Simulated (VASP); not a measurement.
The system is Ba2NF.

```
Ba F N
1.0
     4.10820    0.00000    0.00000
     0.00000    4.10820    0.00000
     0.00000    0.00000    5.59876
Ba F N
2 1 1
Direct
  0.50000 0.50000 0.50000
  0.00000 0.00000 0.00000
  0.50000 0.50000 0.00000
  0.00000 0.00000 0.50000
```

The cell comes from a database or a generator and needn't be the stable form of this composition.

Base run:

```yaml
Program: VASP 6.6.1
Functional: TPSS
Potentials_or_basis: VASP PAW PBE potentials, release 64 (Ba_sv, F, N)
Cutoff: 520 eV
k_mesh: 5 × 5 × 4
Occupations: fermi-dirac, width 0.05 eV
Spin: no spin polarisation
```

Its results: pressure -0.7 GPa.

Task: The run is repeated on the same cell with these changes: functional from TPSS to PBEsol. What comes out?

Result: Pressure -2.6 GPa.

Caveats: the PAW data sets were made with another functional, which shifts forces and pressure a little.

Wall times with 4 atoms in the input: PBEsol band structure, 2.1 min; TPSS band structure, 7.3 min. They ran on one MPI rank of AMD EPYC 7R13 (Zen 3). The times give a sense of scale, and aren't a controlled comparison. The hosts were shared with other jobs, which can slow a run.
